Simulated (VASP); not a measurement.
Here is a VASP 6.6.1 calculation.

The input INCAR:

```
SYSTEM = La3Tl
  PREC = Accurate
  ENCUT = 520
  EDIFF = 1E-8
  ISMEAR = -1
  SIGMA = 0.08
  LREAL = .False.
  LASPH = .True.
  NELM = 100
  ALGO = Normal
  ISIF = 2
  LWAVE = .False.
  LCHARG = .False.
  GGA = PE
  LEFG = .True.
  NBANDS = 31
```

Contents of KPOINTS:

```
regular mesh
0
Gamma
  7 7 7
  0 0 0
```

The input POSCAR:

```
La3Tl
1.0
    5.0600000000      0.0000000000      0.0000000000
    0.0000000000      5.0600000000      0.0000000000
    0.0000000000      0.0000000000      5.0600000000
La Tl
3 1
Direct
    0.0000000000      0.5000000000      0.5000000000
    0.5000000000      0.0000000000      0.5000000000
    0.5000000000      0.5000000000      0.0000000000
    0.0000000000      0.0000000000      0.0000000000
```

Potentials or basis: VASP PAW PBE potentials, release 64 (La, Tl_d).

Launch:

```sh
$ cat potpaw_PBE.64/La/POTCAR potpaw_PBE.64/Tl_d/POTCAR > POTCAR
$ mpirun -np 1 vasp_std > vasp.out
```

(1) Predict the band gap on the k mesh.

(2) Estimate the pressure.

Results:

(1) none (metal or under the smearing width).

(2) 0.6 GPa.

Cost: the VASP run behind this (4 atoms in its input) needed 84 s on one MPI rank of Intel Xeon Platinum 8488C (Sapphire Rapids). The host was shared with other jobs.
